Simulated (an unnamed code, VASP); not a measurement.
# ZrO2 (Cubic zirconia) in two plane-wave programs

Aim: how closely do two programs agree when they are given the same cell, functional and k mesh? The cell is taken from a series of runs on this material, whose earlier steps may have relaxed, scaled, displaced or heated it; both programs get it as it stands.

Main program and level: unnamed code; plane waves, with VASP 6.6.1 beside it; LDA.

### 1. The structure

Symmetry: R-3m, No. 166, trigonal system. The conventional cell has a = 3.625 Å, b = 3.625 Å, c = 8.503 Å, α = 90.00°, β = 90.00°, γ = 120.00°. Nearest to O lie 4 Zr at 2.15 to 2.20 Å. Nearest to Zr lie 8 O at 2.15 to 2.20 Å. Farther neighbours and most contacts between anions are not listed.

Coordinates:

```cif
data_structure
_symmetry_space_group_name_H-M 'P 1'
_symmetry_Int_Tables_number 1
_cell_length_a 3.5233
_cell_length_b 3.5233
_cell_length_c 3.5233
_cell_angle_alpha 61.926
_cell_angle_beta 61.926
_cell_angle_gamma 61.926
_cell_volume 32.26
loop_
_atom_site_label
_atom_site_type_symbol
_atom_site_fract_x
_atom_site_fract_y
_atom_site_fract_z
_atom_site_occupancy
O1 O 0.25247 0.25247 0.25247 1
O2 O 0.74753 0.74753 0.74753 1
Zr3 Zr 0.00000 0.00000 0.00000 1
```

### 2. VASP: zone-centre phonons, LDA

Second derivatives magnify differences that forces hide, and they need a tight electronic threshold.

Lines of VASP's logs that name or quote its potential files are left out.

INCAR reads:

```
SYSTEM = ZrO2
PREC = Accurate
ENCUT = 600
EDIFF = 1E-08
NELM = 120
ISMEAR = 0
SIGMA = 0.01
LREAL = .FALSE.
ALGO = Normal
GGA = PW92
NBANDS = 18
LASPH = .TRUE.
LORBIT = 11
LWAVE = .FALSE.
LCHARG = .FALSE.
ISIF = 2
IBRION = 8
LEPSILON = .TRUE.
GGA_COMPAT = .FALSE.
EFERMI = MIDGAP
KPAR = 2
```

POSCAR reads:

```
ZrO2
1.0
   -0.0726919399      2.4908096708      2.4908096708
    2.4908096708     -0.0726919399      2.4908096708
    2.4908096708      2.4908096708     -0.0726919399
O Zr
2 1
Direct
    0.2524713594      0.2524713594      0.2524713594
    0.7475286406      0.7475286406      0.7475286406
    0.0000000000      0.0000000000      0.0000000000
```

KPOINTS reads:

```
Automatic mesh
0
Gamma
8 8 8
0 0 0
```

The projector-augmented-wave data sets are O and Zr_sv (LDA family, release 64).

Run with:

```console
mpirun -np 2 vasp_std
```

Numbers of over 12 decimals in the logs are rounded to 6 here.

The program printed:

```text
[banner, memory and clock lines left out]
running    2 mpi-ranks, on    1 nodes
 distrk:  each k-point on    1 cores,    2 groups
 distr:  one band on    1 cores,    1 groups

 POSCAR found type information on POSCAR O Zr
 POSCAR found :  2 types and       3 ions
|                                                                             |
|               ----> ADVICE to this user running VASP <----                  |
|                                                                             |
|     You enforced a specific xc type in the INCAR file but a different       |
|     [... a line on the potential file left out ...]
|     I HOPE YOU KNOW WHAT YOU ARE DOING!                                     |
|                                                                             |

 LDA part: xc-table for (Slater(with rela. corr.)+PW92), standard interpolation
 POSCAR, INCAR and KPOINTS ok, starting setup
 FFT: planning ... GRIDC
 FFT: planning ... GRID_SOFT
 FFT: planning ... GRID
 WAVECAR not read
 entering main loop
       N       E                     dE             d eps       ncg     rms          rms(c)
DAV:   1     0.197064943734E+03    0.19706E+03   -0.15604E+04  2340   0.153E+03
DAV:   2    -0.281619060562E+02   -0.22523E+03   -0.21906E+03  2914   0.378E+02
DAV:   3    -0.372123386154E+02   -0.90504E+01   -0.90159E+01  3118   0.730E+01
DAV:   4    -0.375195963795E+02   -0.30726E+00   -0.30705E+00  3252   0.101E+01
DAV:   5    -0.375241009301E+02   -0.45046E-02   -0.45044E-02  2958   0.124E+00    0.257E+01
DAV:   6    -0.315345585485E+02    0.59895E+01   -0.24995E+01  2452   0.412E+01    0.939E+00
DAV:   7    -0.314305093158E+02    0.10405E+00   -0.13536E+00  3114   0.857E+00    0.735E+00
DAV:   8    -0.313668601911E+02    0.63649E-01   -0.24268E-01  2388   0.459E+00    0.107E+00
DAV:   9    -0.313628168837E+02    0.40433E-02   -0.28554E-02  2794   0.130E+00    0.483E-01
DAV:  10    -0.313628450132E+02   -0.28129E-04   -0.40717E-03  2460   0.645E-01    0.231E-01
DAV:  11    -0.313627793945E+02    0.65619E-04   -0.90992E-04  2360   0.294E-01    0.858E-02
DAV:  12    -0.313627478284E+02    0.31566E-04   -0.13120E-04  2454   0.100E-01    0.858E-03
DAV:  13    -0.313627476596E+02    0.16877E-06   -0.26673E-06  2866   0.158E-02    0.373E-03
DAV:  14    -0.313627475938E+02    0.65735E-07   -0.33214E-07  3118   0.435E-03    0.431E-03
DAV:  15    -0.313627475716E+02    0.22233E-07   -0.59617E-08  2514   0.244E-03    0.548E-04
DAV:  16    -0.313627475712E+02    0.40200E-09   -0.48968E-09  1208   0.583E-04
   1 F= -.31362748E+02 E0= -.31362748E+02  d E =0.000000E+00
 Linear response reoptimize wavefunctions to high precision
DAV:   1    -0.313627475712E+02   -0.18190E-10   -0.35942E-09  2476   0.397E-04
DAV:   2    -0.313627475713E+02   -0.29104E-10   -0.87830E-11  1176   0.567E-05
 Linear response G [H, r] |phi>, progress :
  Direction:   1
       N       E                     dE             d eps       ncg     rms
RMM:   1    -0.901223171565E+02   -0.90122E+02    0.71522E+02  5267   0.160E+02
RMM:   2    -0.921435447263E+02   -0.20212E+01   -0.20333E+01  4211   0.298E+01
RMM:   3    -0.936856939936E+02   -0.15421E+01   -0.96905E+00  5375   0.100E+01
RMM:   4    -0.938797485909E+02   -0.19405E+00   -0.13627E+00  5799   0.397E+00
RMM:   5    -0.939225788051E+02   -0.42830E-01   -0.26057E-01  5848   0.149E+00
RMM:   6    -0.939294222987E+02   -0.68435E-02   -0.51760E-02  5901   0.621E-01
RMM:   7    -0.939308115372E+02   -0.13892E-02   -0.66016E-04  5849   0.257E-01
RMM:   8    -0.939310304182E+02   -0.21888E-03    0.24810E-02  5971   0.122E-01
RMM:   9    -0.939311205352E+02   -0.90117E-04    0.14491E-02  6000   0.610E-02
RMM:  10    -0.939311357734E+02   -0.15238E-04    0.92021E-03  6036   0.324E-02
RMM:  11    -0.939311410233E+02   -0.52499E-05    0.57633E-03  5989   0.174E-02
RMM:  12    -0.939311419600E+02   -0.93666E-06    0.40520E-03  5895   0.969E-03
RMM:  13    -0.939311418283E+02    0.13164E-06    0.25825E-03  5693   0.551E-03
RMM:  14    -0.939311416314E+02    0.19695E-06    0.17686E-03  5373   0.324E-03
RMM:  15    -0.939311413791E+02    0.25235E-06    0.10989E-03  4999   0.196E-03
RMM:  16    -0.939311413515E+02    0.27520E-07    0.77597E-04  4606   0.124E-03
RMM:  17    -0.939311411282E+02    0.22331E-06    0.47248E-04  4214   0.818E-04
RMM:  18    -0.939311411427E+02   -0.14505E-07    0.33927E-04  3981   0.578E-04
RMM:  19    -0.939311410953E+02    0.47459E-07    0.20150E-04  3737   0.439E-04
RMM:  20    -0.939311411487E+02   -0.53442E-07    0.14425E-04  3539   0.359E-04
RMM:  21    -0.939311410829E+02    0.65840E-07    0.86565E-05  3352   0.312E-04
RMM:  22    -0.939311411336E+02   -0.50716E-07    0.60729E-05  3239   0.286E-04
RMM:  23    -0.939311410302E+02    0.10337E-06    0.38201E-05  3157   0.272E-04
RMM:  24    -0.939311410699E+02   -0.39716E-07    0.26742E-05  3065   0.258E-04
[...]
RMM:  16    -0.473868894454E+00   -0.14336E-09   -0.80838E-07  3224   0.734E-05
RMM:  17    -0.473868894511E+00   -0.57378E-10   -0.49607E-07  3040   0.623E-05
RMM:  18    -0.473868894549E+00   -0.37314E-10   -0.30227E-07  2837   0.561E-05
RMM:  19    -0.473868894575E+00   -0.26851E-10   -0.18449E-07  2687   0.524E-05
RMM:  20    -0.473868894586E+00   -0.10073E-10   -0.11122E-07  2628   0.502E-05
[...]
RMM:  10    -0.449101607938E+00    0.15477E-04   -0.57837E-05 12930   0.868E-03    0.123E-03
RMM:  11    -0.449108634838E+00   -0.70269E-05   -0.40211E-05 13810   0.463E-03    0.625E-04
RMM:  12    -0.449111263406E+00   -0.26286E-05   -0.23890E-05 13793   0.235E-03    0.148E-04
RMM:  13    -0.449109940778E+00    0.13226E-05   -0.15393E-05 13722   0.120E-03    0.199E-04
RMM:  14    -0.449110555752E+00   -0.61497E-06   -0.92303E-06 13346   0.653E-04    0.116E-04
RMM:  15    -0.449111698571E+00   -0.11428E-05   -0.60777E-06 12995   0.410E-04    0.899E-05
RMM:  16    -0.449111344465E+00    0.35411E-06   -0.37485E-06 11856   0.227E-04    0.168E-05
RMM:  17    -0.449111301538E+00    0.42927E-07   -0.24949E-06 10568   0.137E-04    0.252E-06
 change of polarisation eV/A/(eV/A) component  2 :     0.003     0.862     0.015
 dielectric tensor                  component  2 :     0.014     5.834     0.084
 Linear response to external field, progress :
  Direction:   3
       N       E                     dE             d eps       ncg     rms          rms(c)
RMM:   1    -0.429998385073E+00   -0.43000E+00   -0.18076E+00 12323   0.395E+00
RMM:   2    -0.445808508335E+00   -0.15810E-01   -0.35640E-02 10388   0.879E-01    0.964E-01
RMM:   3    -0.437780887103E+00    0.80276E-02   -0.17901E-02 10358   0.823E-01    0.532E-01
RMM:   4    -0.443958493326E+00   -0.61776E-02   -0.91589E-03 10779   0.728E-01    0.151E-01
RMM:   5    -0.447050988945E+00   -0.30925E-02   -0.32714E-03 12486   0.281E-01    0.780E-02
RMM:   6    -0.448702007958E+00   -0.16510E-02   -0.80408E-04 12206   0.143E-01    0.187E-02
RMM:   7    -0.449033516906E+00   -0.33151E-03   -0.30830E-04 13096   0.665E-02    0.922E-03
RMM:   8    -0.449088427430E+00   -0.54911E-04   -0.11348E-04 13011   0.310E-02    0.445E-03
RMM:   9    -0.449116889173E+00   -0.28462E-04   -0.82785E-05 13444   0.161E-02    0.249E-03
RMM:  10    -0.449101682884E+00    0.15206E-04   -0.52069E-05 12913   0.867E-03    0.123E-03
RMM:  11    -0.449108965127E+00   -0.72822E-05   -0.33117E-05 13754   0.462E-03    0.575E-04
RMM:  12    -0.449111061684E+00   -0.20966E-05   -0.19828E-05 13779   0.232E-03    0.106E-04
RMM:  13    -0.449109910292E+00    0.11514E-05   -0.12092E-05 13738   0.117E-03    0.208E-04
RMM:  14    -0.449110641003E+00   -0.73071E-06   -0.74873E-06 13250   0.642E-04    0.914E-05
RMM:  15    -0.449111752369E+00   -0.11114E-05   -0.47606E-06 12993   0.400E-04    0.979E-05
RMM:  16    -0.449111228988E+00    0.52338E-06   -0.30008E-06 11965   0.236E-04    0.965E-06
 change of polarisation eV/A/(eV/A) component  3 :     0.006     0.011     0.862
 dielectric tensor                  component  3 :     0.036     0.062     5.834
 Linear response DOF=           2
 Linear response progress:
  Degree of freedom:   1/  2
       N       E                     dE             d eps       ncg     rms          rms(c)
RMM:   1    -0.371738053690E+00   -0.37174E+00    0.16432E-01 12374   0.354E+00
RMM:   2    -0.358147301316E+00    0.13591E-01   -0.11211E-02 10084   0.697E-01    0.211E-01
RMM:   3    -0.359579706364E+00   -0.14324E-02   -0.23167E-03 11013   0.257E-01    0.113E-01
RMM:   4    -0.361407461845E+00   -0.18278E-02   -0.89637E-04 10799   0.176E-01    0.232E-02
RMM:   5    -0.361518634340E+00   -0.11117E-03   -0.33958E-04 12943   0.637E-02    0.740E-03
RMM:   6    -0.361551574065E+00   -0.32940E-04   -0.48084E-05 13407   0.241E-02    0.452E-03
RMM:   7    -0.361554074454E+00   -0.25004E-05   -0.10979E-05 13567   0.105E-02    0.279E-03
RMM:   8    -0.361551836606E+00    0.22378E-05   -0.15860E-06 13076   0.533E-03    0.634E-04
RMM:   9    -0.361552078409E+00   -0.24180E-06   -0.71484E-06 13982   0.257E-03    0.428E-04
RMM:  10    -0.361552736801E+00   -0.65839E-06   -0.35135E-06 14008   0.128E-03    0.572E-05
RMM:  11    -0.361552263134E+00    0.47367E-06   -0.14181E-06 14485   0.645E-04    0.367E-05
RMM:  12    -0.361552396615E+00   -0.13348E-06   -0.91042E-07 13929   0.331E-04    0.206E-05
RMM:  13    -0.361552450881E+00   -0.54266E-07   -0.35322E-07 14316   0.179E-04    0.707E-06
RMM:  14    -0.361552392911E+00    0.57970E-07   -0.19123E-07 14373   0.944E-05    0.439E-06
RMM:  15    -0.361552400924E+00   -0.80131E-08   -0.10225E-07 13987   0.495E-05    0.270E-06
RMM:  16    -0.361552417323E+00   -0.16399E-07   -0.46203E-08 13711   0.281E-05    0.338E-06
RMM:  17    -0.361552406319E+00    0.11004E-07   -0.27327E-08 13619   0.163E-05    0.697E-07
RMM:  18    -0.361552407807E+00   -0.14877E-08   -0.94329E-09 13329   0.928E-06    0.584E-07
 first order change of Fermi-energy  -0.45790E-02
 force on displaced ion       1 direction 1 : -10.892  -0.286  -0.286
 Born effective charge ion    1 direction 1 :  -2.868  -0.040  -0.040
 Linear response progress:
  Degree of freedom:   2/  2
       N       E                     dE             d eps       ncg     rms          rms(c)
RMM:   1    -0.710069412654E+00   -0.71007E+00    0.18386E+00  6619   0.122E+01
RMM:   2    -0.666870824267E+00    0.43199E-01   -0.10096E-01  8385   0.224E+00    0.202E-01
RMM:   3    -0.668613900855E+00   -0.17431E-02   -0.30090E-02 10138   0.657E-01    0.762E-02
RMM:   4    -0.670240187988E+00   -0.16263E-02   -0.88450E-03 13081   0.279E-01    0.443E-02
RMM:   5    -0.670578213176E+00   -0.33803E-03   -0.65685E-04 13146   0.995E-02    0.166E-02
RMM:   6    -0.670566955816E+00    0.11257E-04   -0.13679E-04 13337   0.458E-02    0.380E-03
RMM:   7    -0.670555162175E+00    0.11794E-04   -0.33959E-05 13582   0.216E-02    0.297E-03
RMM:   8    -0.670537462536E+00    0.17700E-04   -0.45384E-05 13538   0.115E-02    0.439E-04
RMM:   9    -0.670537964581E+00   -0.50204E-06   -0.29589E-07 13890   0.604E-03    0.210E-04
RMM:  10    -0.670540444705E+00   -0.24801E-05    0.10407E-06 14000   0.344E-03    0.195E-04
RMM:  11    -0.670540446290E+00   -0.15851E-08    0.99299E-07 14674   0.212E-03    0.281E-04
RMM:  12    -0.670539193716E+00    0.12526E-05    0.71366E-07 14139   0.136E-03    0.392E-04
RMM:  13    -0.670539211430E+00   -0.17714E-07    0.50969E-07 14568   0.914E-04    0.405E-04
RMM:  14    -0.670539046443E+00    0.16499E-06    0.46515E-07 14502   0.639E-04    0.415E-04
RMM:  15    -0.670539653035E+00   -0.60659E-06    0.32395E-07 12483   0.514E-04    0.349E-04
 first order change of Fermi-energy  -0.81369E-04
 force on displaced ion       3 direction 1 :  -5.557  -0.709  -0.709
 Born effective charge ion    3 direction 1 :   5.735   0.081   0.081
 Born effective charges drift removed
 Linear response finished
```

(Part 1 of 2 ends here.)

[Lines on the potential files, build, host, timing and source positions are cut from VASP's logs without a mark.]

[Logs are printed without paths, hosts, clocks, repeated set-up lines and the standing remarks that a program may print on its own settings, such as how far it seeks lower states.]

[Hosts, paths, dates, database ids (printed as entryN), source tags and the programs' standing remarks are cut or masked in the printed files.]

[VASP runs that did not converge can be left out without a line of their own.]
